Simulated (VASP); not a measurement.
# SrAl2H2 (P-3m1) in VASP: further runs

SrAl2H2 is run at these levels: PBEsol; tasks: single point.

All numbers are computed with VASP 6.6.1; they aren't measurements. Logs are shortened: lines on timing, memory, paths and dates and some standing lists are left out, and cuts for length are marked.

## Step 1: The cell of the first run

The structure is trigonal, space group P-3m1 (No. 164). The conventional cell has a = 4.887 Å, b = 4.887 Å, c = 4.533 Å, α = 90.00°, β = 90.00°, γ = 120.00°. Sr (site symmetry -3m) has 6 H at 2.86 Å and 12 Al at 3.51 to 3.74 Å within 3.8 Å. Within 2.2 Å of Al (site symmetry 3m) lie 1 H at 1.64 Å. Within 2.2 Å of H (site symmetry 3m) lie 1 Al at 1.64 Å.

## Step 2: Single point, PBEsol (strain +0.080 along x and y, -0.040 along z)

File INCAR:

```
PREC = Accurate
ENCUT = 520
EDIFF = 1E-7
ISMEAR = 0
SIGMA = 0.15
LREAL = False
LASPH = True
NELM = 80
ALGO = Normal
ISIF = 2
LWAVE = False
LCHARG = False
GGA = PS
NBANDS = 17
```

File KPOINTS:

```
Automatic mesh
0
Gamma
  12 12 10
```

File POSCAR:

```
SrAl2H2
1.0
    4.8873217741      0.0000000000      0.0000000000
   -2.4436608870      4.2325448128      0.0000000000
    0.0000000000      0.0000000000      4.5325440000
Sr Al H
1 2 2
Direct
    0.0000000000      0.0000000000      0.0000000000
    0.3333333333      0.6666666667      0.4589000000
    0.6666666667      0.3333333333      0.5411000000
    0.3333333333      0.6666666667      0.0976000000
    0.6666666667      0.3333333333      0.9024000000
```

Potentials or basis: VASP PAW PBE potentials, release 64 (Sr_sv, Al, H).

The run is started by

```bash
$ cat potpaw_PBE.64/Sr_sv/POTCAR potpaw_PBE.64/Al/POTCAR potpaw_PBE.64/H/POTCAR > POTCAR
$ mpirun -np 1 vasp_std > vasp.out
```

OUTCAR:

```text
PREC = Accurate
   ENCUT = 520
   EDIFF = 1E-7
   ISMEAR = 0
   LREAL = False
   LASPH = True
   NELM = 80
   ISIF = 2
   GGA = PS

 ion  position               nearest neighbor table
   1  0.000  0.000  0.000-   4 2.86   5 2.86   4 2.86   5 2.86   5 2.86   4 2.86   2 3.51   3 3.51
                             2 3.51   3 3.51   2 3.51   3 3.51   3 3.74   2 3.74   2 3.74   3 3.74
   2  0.333  0.667  0.459-   4 1.64   3 2.85   3 2.85   3 2.85   1 3.51   1 3.51   1 3.51   1 3.74
                             1 3.74   1 3.74
   3  0.667  0.333  0.541-   5 1.64   2 2.85   2 2.85   2 2.85   1 3.51   1 3.51   1 3.51   1 3.74
                             1 3.74   1 3.74
   4  0.333  0.667  0.098-   2 1.64   1 2.86   1 2.86   1 2.86
   5  0.667  0.333  0.902-   3 1.64   1 2.86   1 2.86   1 2.86

  LATTYP: Found a hexagonal cell.
 ALAT       =     4.8873217741
 C/A-ratio  =     0.9274085500

  Lattice vectors:

 A1 = (   4.8873217741,   0.0000000000,   0.0000000000)
 A2 = (  -2.4436608870,   4.2325448128,   0.0000000000)
 A3 = (   0.0000000000,   0.0000000000,   4.5325440000)

Analysis of symmetry for initial positions (statically):
=====================================================================
 Subroutine PRICEL returns:
 Original cell was already a primitive cell.

 Routine SETGRP: Setting up the symmetry group for a
 hexagonal supercell.

 Subroutine GETGRP returns: Found 12 space group operations
 (whereof 12 operations were pure point group operations)
 out of a pool of 24 trial point group operations.

The static configuration has the point symmetry D_3d.

Analysis of symmetry for dynamics (positions and initial velocities):
=====================================================================
 Subroutine PRICEL returns:
 Original cell was already a primitive cell.

 Routine SETGRP: Setting up the symmetry group for a
 hexagonal supercell.

 Subroutine GETGRP returns: Found 12 space group operations
 (whereof 12 operations were pure point group operations)
 out of a pool of 24 trial point group operations.

The dynamic configuration has the point symmetry D_3d.

 Subroutine INISYM returns: Found 12 space group operations
 (whereof 12 operations are pure point group operations),
 and found     1 'primitive' translations

----------------------------------------------------------------------------------------

                                     Primitive cell

  volume of cell :      93.7593

  direct lattice vectors                    reciprocal lattice vectors
     4.887321774  0.000000000  0.000000000     0.204611042  0.118132240  0.000000000
    -2.443660887  4.232544813  0.000000000     0.000000000  0.236264480  0.000000000
     0.000000000  0.000000000  4.532544000     0.000000000  0.000000000  0.220626650

  length of vectors
     4.887321774  4.887321774  4.532544000     0.236264480  0.236264480  0.220626650

  position of ions in fractional coordinates (direct lattice)
     0.000000000  0.000000000  0.000000000
     0.333333333  0.666666667  0.458900000
     0.666666667  0.333333333  0.541100000
     0.333333333  0.666666667  0.097600000
     0.666666667  0.333333333  0.902400000

  ion indices of the primitive-cell ions
   primitive index   ion index
                 1           1
                 2           2
                 3           3
                 4           4
                 5           5

----------------------------------------------------------------------------------------

 KPOINTS: Automatic mesh

Automatic generation of k-mesh.
 Grid dimensions read from file:
 generate k-points for:   12   12   10

 Generating k-lattice:

  Cartesian coordinates                     Fractional coordinates (reciprocal lattice)
     0.017050920  0.009844353  0.000000000     0.083333333 -0.000000000  0.000000000
     0.000000000  0.019688707  0.000000000     0.000000000  0.083333333  0.000000000
     0.000000000  0.000000000  0.022062665     0.000000000  0.000000000  0.100000000

  Length of vectors
     0.019688707  0.019688707  0.022062665

  Shift w.r.t. Gamma in fractional coordinates (k-lattice)
     0.000000000  0.000000000  0.000000000

 Subroutine IBZKPT returns following result:
 ===========================================

 Found    162 irreducible k-points:

 Following reciprocal coordinates:
            Coordinates               Weight
  0.000000  0.000000  0.000000      1.000000
  0.083333  0.000000  0.000000      6.000000
  0.166667  0.000000  0.000000      6.000000
  0.250000  0.000000  0.000000      6.000000
  0.333333  0.000000  0.000000      6.000000
  0.416667  0.000000  0.000000      6.000000
[... 16 lines left out ...]
  0.166667  0.000000  0.100000      6.000000
  0.000000  0.166667  0.100000      6.000000
 [... further k-points ...]
   k-points           NKPTS =    162   k-points in BZ     NKDIM =    162   number of bands    NBANDS=     17
   number of dos      NEDOS =    301   number of ions     NIONS =      5
   total plane-waves  NPLWV =  46656
   dimension x,y,z NGX =    36 NGY =   36 NGZ =   36
   dimension x,y,z NGXF=    72 NGYF=   72 NGZF=   72
   ions per type =               1   2   2
   NGX,Y,Z   is equivalent  to a cutoff of  12.25, 12.25, 13.20 a.u.
   NGXF,Y,Z  is equivalent  to a cutoff of  24.49, 24.49, 26.41 a.u.
 SYSTEM =  unknown system
   PREC   = accura    normal or accurate (medium, high low for compatibility)
   ISTART =      0    job   : 0-new  1-cont  2-samecut
   ICHARG =      2    charge: 1-file 2-atom 10-const
   ISPIN  =      1    spin polarized calculation?
   LNONCOLLINEAR =      F non collinear calculations
   LSORBIT =      F    spin-orbit coupling
   LASPH  =      T    aspherical Exc in radial PAW
   ENCUT  =  520.0 eV  38.22 Ry    6.18 a.u.   9.09  9.09  8.43*2*pi/ulx,y,z
   NELM   =     80;   NELMIN=  2; NELMDL= -5     # of ELM steps
   EDIFF  = 0.1E-06   stopping-criterion for ELM
   LREAL  =      F    real-space projection
   EDIFFG = 0.1E-05   stopping-criterion for IOM
   NSW    =      0    number of steps for IOM
   IBRION =     -1    ionic relax: 0-MD 1-quasi-New 2-CG
   NFREE  =      0    steps in history (QN), initial steepest desc. (CG)
   ISIF   =      2    stress and relaxation
   ISYM   =      2    0-nonsym 1-usesym 2-fastsym
   POTIM  = 0.5000    time-step for ionic-motion
   TEBEG  =    0.0;   TEEND  =   0.0 temperature during run
   PSTRESS=    0.0 pullay stress
   NELECT =      18.0000    total number of electrons
   NUPDOWN=      -1.0000    fix difference up-down
   EMIN   =  10.00;   EMAX   =-10.00  energy-range for DOS
   EFERMI =   0.00;   METHOD = LEGACY
   ISMEAR =     0;   SIGMA  =   0.15  broadening in eV -4-tet -1-fermi 0-gaus
   EFERMI_NEDOS =   21; number of points for ismear=-14 and -15
   IALGO  =     38    algorithm
   IMIX   =      4    mixing-type and parameters
     AMIX     =   0.40;   BMIX     =  1.00
     AMIX_MAG =   1.60;   BMIX_MAG =  1.00
  volume/ion in A,a.u.               =      18.75       126.54
  Fermi-wavevector in a.u.,A,eV,Ry     =   0.944411  1.784677 12.135189  0.891911
  Thomas-Fermi vector in A             =   2.072213
   LORBIT       =      0    0 simple, 1 ext, 2 COOP (PROOUT), +10 PAW based schemes
   GGA     = PS    functional components
   LHFCALC =     F    Hartree Fock is set to
   AEXX    =    0.0000 exact exchange contribution
   IVDW    =     0    specifies the selected vdW correction
   LEPSILON=     F    determine dielectric tensor
   LRPA    =     F    only Hartree local field effects (RPA)
 non-spin polarized calculation
 Gauss-broadening in eV      SIGMA  =   0.15
  energy-cutoff  :      520.00
  volume of cell :       93.76
 maximum number of plane-waves:      2547
   NGX = 19   NGY = 19   NGZ = 17

 number of electron      18.0000000 magnetization

 Free energy of the ion-electron system (eV)
  ---------------------------------------------------
  ext. energy  EPLUGINS =         0.00000000
  ---------------------------------------------------
  free energy    TOTEN  =       -17.67069022 eV

  energy without entropy =      -17.66877718  energy(sigma->0) =      -17.66973370

 E-fermi :   3.3761     XC(G=0):  -8.7871

 val. band max:        3.2734451897   @ k =   0.0833   0.0000   0.5000
 cond. band min:       3.4067917193   @ k =   0.0000   0.0000   0.4000
 fundamental gap:      0.1333465296
 Fermi energy:         3.3761088499

 k-point     1 :       0.0000    0.0000    0.0000
  band No.  band energies     occupation
      1     -32.6767      2.00000
      2     -14.6704      2.00000
      3     -14.6704      2.00000
      4     -14.6554      2.00000
      5      -4.9621      2.00000
      6      -1.0506      2.00000
[... 9 lines left out ...]
     16       7.8459      0.00000
     17       7.9442      0.00000

 k-point     2 :       0.0833    0.0000    0.0000
  band No.  band energies     occupation
      1     -32.6765      2.00000
      2     -14.6745      2.00000
      3     -14.6712      2.00000
      4     -14.6549      2.00000
      5      -4.9057      2.00000
      6      -1.1576      2.00000
[... 9 lines left out ...]
     16       7.5974      0.00000
     17       7.9470      0.00000

 k-point     3 :       0.1667    0.0000    0.0000
  band No.  band energies     occupation
      1     -32.6762      2.00000
      2     -14.6858      2.00000
      3     -14.6733      2.00000
      4     -14.6537      2.00000
      5      -4.7404      2.00000
      6      -1.4394      2.00000
[... 9 lines left out ...]
     16       7.4283      0.00000
     17       8.2908      0.00000

 k-point     4 :       0.2500    0.0000    0.0000
  band No.  band energies     occupation
      1     -32.6758      2.00000
      2     -14.7011      2.00000
      3     -14.6763      2.00000
      4     -14.6519      2.00000
      5      -4.4783      2.00000
      6      -1.8206      2.00000
[... 9 lines left out ...]
     16       7.7270      0.00000
     17       8.5237      0.00000

 k-point     5 :       0.3333    0.0000    0.0000
  band No.  band energies     occupation
      1     -32.6754      2.00000
      2     -14.7162      2.00000
      3     -14.6793      2.00000
      4     -14.6502      2.00000
      5      -4.1405      2.00000
      6      -2.2427      2.00000
[... 9 lines left out ...]
     16       7.7510      0.00000
     17       8.8793      0.00000

 k-point     6 :       0.4167    0.0000    0.0000
  band No.  band energies     occupation
      1     -32.6751      2.00000
      2     -14.7272      2.00000
      3     -14.6814      2.00000
      4     -14.6490      2.00000
      5      -3.7685      2.00000
      6      -2.6591      2.00000
[... 9 lines left out ...]
     16       8.1874      0.00000
     17       9.5809      0.00000
[... 281 lines left out ...]
 k-point    21 :       0.0833    0.0000    0.1000
  band No.  band energies     occupation
      1     -32.6763      2.00000
      2     -14.6738      2.00000
      3     -14.6705      2.00000
      4     -14.6617      2.00000
      5      -4.8350      2.00000
      6      -1.2390      2.00000
[... 9 lines left out ...]
     16       7.4890      0.00000
     17       7.7226      0.00000

 k-point    22 :       0.0000    0.0833    0.1000
  band No.  band energies     occupation
      1     -32.6763      2.00000
      2     -14.6738      2.00000
      3     -14.6705      2.00000
      4     -14.6617      2.00000
      5      -4.8353      2.00000
      6      -1.2355      2.00000
[... 9 lines left out ...]
     16       7.6031      0.00000
     17       7.6955      0.00000

 k-point    23 :       0.1667    0.0000    0.1000
  band No.  band energies     occupation
      1     -32.6760      2.00000
      2     -14.6851      2.00000
      3     -14.6727      2.00000
      4     -14.6603      2.00000
      5      -4.6711      2.00000
      6      -1.4856      2.00000
[... 9 lines left out ...]
     16       7.4292      0.00000
     17       8.1104      0.00000

 k-point    24 :       0.0000    0.1667    0.1000
  band No.  band energies     occupation
      1     -32.6760      2.00000
      2     -14.6850      2.00000
      3     -14.6727      2.00000
      4     -14.6604      2.00000
      5      -4.6736      2.00000
      6      -1.4643      2.00000
[... 9 lines left out ...]
     16       7.7696      0.00000
     17       7.9030      0.00000

 [... further k-points ...]

------------------------ aborting loop because EDIFF is reached ----------------------------------------

  FORCE on cell =-STRESS in cart. coord.  units (eV):
  Direction    XX          YY          ZZ          XY          YZ          ZX
  --------------------------------------------------------------------------------------
  -------------------------------------------------------------------------------------
  Total       -5.0025524     -5.0025524      1.1743329     -0.0000000      0.0000000     -0.0000000
  in kB      -85.4845647    -85.4845647     20.0672225     -0.0000000      0.0000000     -0.0000000
  external PRESSURE =     -50.3006356 kB  Pullay stress =       0.0000000 kB

 VOLUME and BASIS-vectors are now :
 -----------------------------------------------------------------------------
  energy-cutoff  :      520.00
  volume of cell :       93.76
      direct lattice vectors                 reciprocal lattice vectors
     4.887321774  0.000000000  0.000000000     0.204611042  0.118132240  0.000000000
    -2.443660887  4.232544813  0.000000000     0.000000000  0.236264480  0.000000000
     0.000000000  0.000000000  4.532544000     0.000000000  0.000000000  0.220626650

 POSITION                                       TOTAL-FORCE (eV/Angst)
 -----------------------------------------------------------------------------------
      0.00000      0.00000      0.00000         0.000000      0.000000      0.000000
     -0.00000      2.82170      2.07998        -0.000000      0.000000      0.688984
      2.44366      1.41085      2.45256        -0.000000     -0.000000     -0.688984
     -0.00000      2.82170      0.44238        -0.000000      0.000000     -0.743461
      2.44366      1.41085      4.09017         0.000000     -0.000000      0.743461
 -----------------------------------------------------------------------------------
    total drift:                               -0.000000      0.000000     -0.000000

  FREE ENERGIE OF THE ION-ELECTRON SYSTEM (eV)
  ---------------------------------------------------
  free  energy   TOTEN  =       -17.6706902239 eV

  energy  without entropy=      -17.6687771773  energy(sigma->0) =      -17.66973370
```

It took 7.2 min on 1 thread of Oxide Virtual Turin-like, shared host; peak memory 0.37 GiB.

What came out:

```
Free energy            : -17.6707 eV
Pressure               : -5.0 GPa
Largest force          : 0.743 eV/Å
Band gap on the k mesh : zero (bands 9 and 10 overlap by 0.19 eV)
```

Forces on the atoms (eV/Å):
```
Sr   0.000  0.000  0.000
Al   0.000  0.000  0.689
Al   0.000  0.000 -0.689
H    0.000  0.000 -0.743
H    0.000  0.000  0.743
```

Stress tensor (GPa, compression positive):
```
-8.55  0.00  0.00
 0.00 -8.55  0.00
 0.00  0.00  2.01
```

Caveat: the cell differs from its parent crystal (strain +0.080 along x and y, -0.040 along z); the stress differs along the axes, from -9 to 2 GPa; the PAW data sets were made with another functional, which shifts forces and pressure a little.

## Step 3: Single point, PBEsol (strain +0.040 along x and y, +0.040 along z)

File INCAR:

```
SYSTEM = SrAl2H2
  ALGO = Normal
  EDIFF = 1E-6
  ENCUT = 520
  GGA = PS
  ISIF = 2
  ISMEAR = 0
  LASPH = .True.
  LCHARG = .False.
  LREAL = .False.
  LWAVE = .False.
  NBANDS = 17
  NELM = 100
  PREC = Accurate
  SIGMA = 0.15
```

File KPOINTS:

```
k-points
0
Gamma
  12 12 10
  0 0 0
```

Changes to POSCAR since step 2:

```diff
@@ -2,5 +2,5 @@
 1.0
-    4.8873217741      0.0000000000      0.0000000000
-   -2.4436608870      4.2325448128      0.0000000000
-    0.0000000000      0.0000000000      4.5325440000
+    4.7063098565      0.0000000000      0.0000000000
+   -2.3531549283      4.0757838938      0.0000000000
+    0.0000000000      0.0000000000      4.9102560000
 Sr Al H
```

Potentials or basis: VASP PAW PBE potentials, release 64 (Sr_sv, Al, H).

The run is started by

```bash
$ cat potpaw_PBE.64/Sr_sv/POTCAR potpaw_PBE.64/Al/POTCAR potpaw_PBE.64/H/POTCAR > POTCAR
$ mpirun -np 1 vasp_std > vasp.out
```

Run time: 7.3 min. Hardware: 1 thread of Oxide Virtual Turin-like, shared host; peak memory 0.38 GiB.

It converged, with:

```
Free energy            : -17.9018 eV
Pressure               : -5.9 GPa
Largest force          : 0.252 eV/Å
Band gap on the k mesh : zero (bands 9 and 10 overlap by 0.43 eV)
```

Forces in eV/Å, atoms in the order of the input:
```
Sr   0.000  0.000  0.000
Al   0.000  0.000 -0.104
Al   0.000  0.000  0.104
H    0.000  0.000  0.252
H    0.000  0.000 -0.252
```

Stress tensor (GPa, compression positive):
```
-6.00  0.00  0.00
 0.00 -6.00  0.00
 0.00  0.00 -5.64
```

Levels at points of the mesh, in eV from the Fermi level:
```tsv
k point	band 5	band 6	band 7	band 8	band 9	band 10	band 11	band 12	band 13	band 14
(0.00, 0.00, 0.00)	-8.28	-4.14	-3.17	-0.50	-0.50	0.29	2.50	2.50	3.46	3.49
(0.50, 0.00, 0.00)	-6.68	-6.05	-2.70	-1.92	-1.01	-0.11	1.56	2.14	2.57	3.86
(0.00, 0.00, 0.50)	-7.12	-6.48	-2.36	0.32	0.32	1.05	1.09	1.09	1.80	1.80
(0.50, 0.00, 0.50)	-6.27	-5.49	-3.86	-3.58	-1.26	1.15	2.24	3.45	4.27	4.28
```

Caveat: the cell differs from its parent crystal (strain +0.040 along x and y, +0.040 along z); the cell stands under tension; the PAW data sets were made with another functional, which shifts forces and pressure a little.

(Continued in part 2 of 2.)

The gap in the log of VASP goes by the Fermi energy; the results here count the filled bands.